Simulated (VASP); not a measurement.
Crystal: NaBH4.

```
CELL_PARAMETERS angstrom
4.31912 0.00000 0.00000
0.00000 4.31912 0.00000
0.00000 0.00000 5.75694
ATOMIC_POSITIONS crystal
Na 0.50000 0.50000 0.50000
Na 0.00000 0.00000 0.00000
B 0.50000 0.50000 0.00000
B 0.00000 0.00000 0.50000
H 0.26951 0.51900 0.87840
H 0.76951 0.98100 0.62160
H 0.73049 0.48100 0.87840
H 0.23049 0.01900 0.62160
H 0.51900 0.73049 0.12160
H 0.98100 0.23049 0.37840
H 0.48100 0.26951 0.12160
H 0.01900 0.76951 0.37840
```

The cell comes from a database or a generator and needn't be the stable form of this composition.


Base run:

```yaml
Program: VASP 6.6.1
Functional: PBE
Potentials_or_basis: VASP PAW PBE potentials, release 64 (Na_pv, B, H)
Cutoff: 520 eV
k_mesh: 7 × 7 × 5
Occupations: fermi-dirac, width 0.02 eV
Spin: no spin polarisation
```

Its results: band gap on the k mesh 6.35 eV, indirect (least direct gap 6.40 eV); pressure 1.2 GPa; largest force 0.098 eV/Å.

Task: The run is repeated on the same cell with these changes: functional from PBE to r2SCAN. What comes out?

Result: Band gap on the k mesh 6.84 eV, indirect (least direct gap 6.89 eV); pressure -0.3 GPa; largest force 0.017 eV/Å.

r2SCAN gives the wider gap, since meta-GGAs in the generalised Kohn-Sham scheme recover part of the derivative discontinuity.

Caveats: an odd mesh through Γ misses points on the zone boundary, where band edges often lie; the PAW data sets were made with another functional, which shifts forces and pressure a little (some runs).

Run times: of two timed runs behind this (inputs of 12 atoms), the shorter took 54 s of wall time and the longer 3.3 min, on one MPI rank of Intel Xeon 6975P-C (Granite Rapids). Launch command: `mpirun -np 1 vasp_std > vasp.out`. The hosts were shared with other jobs.
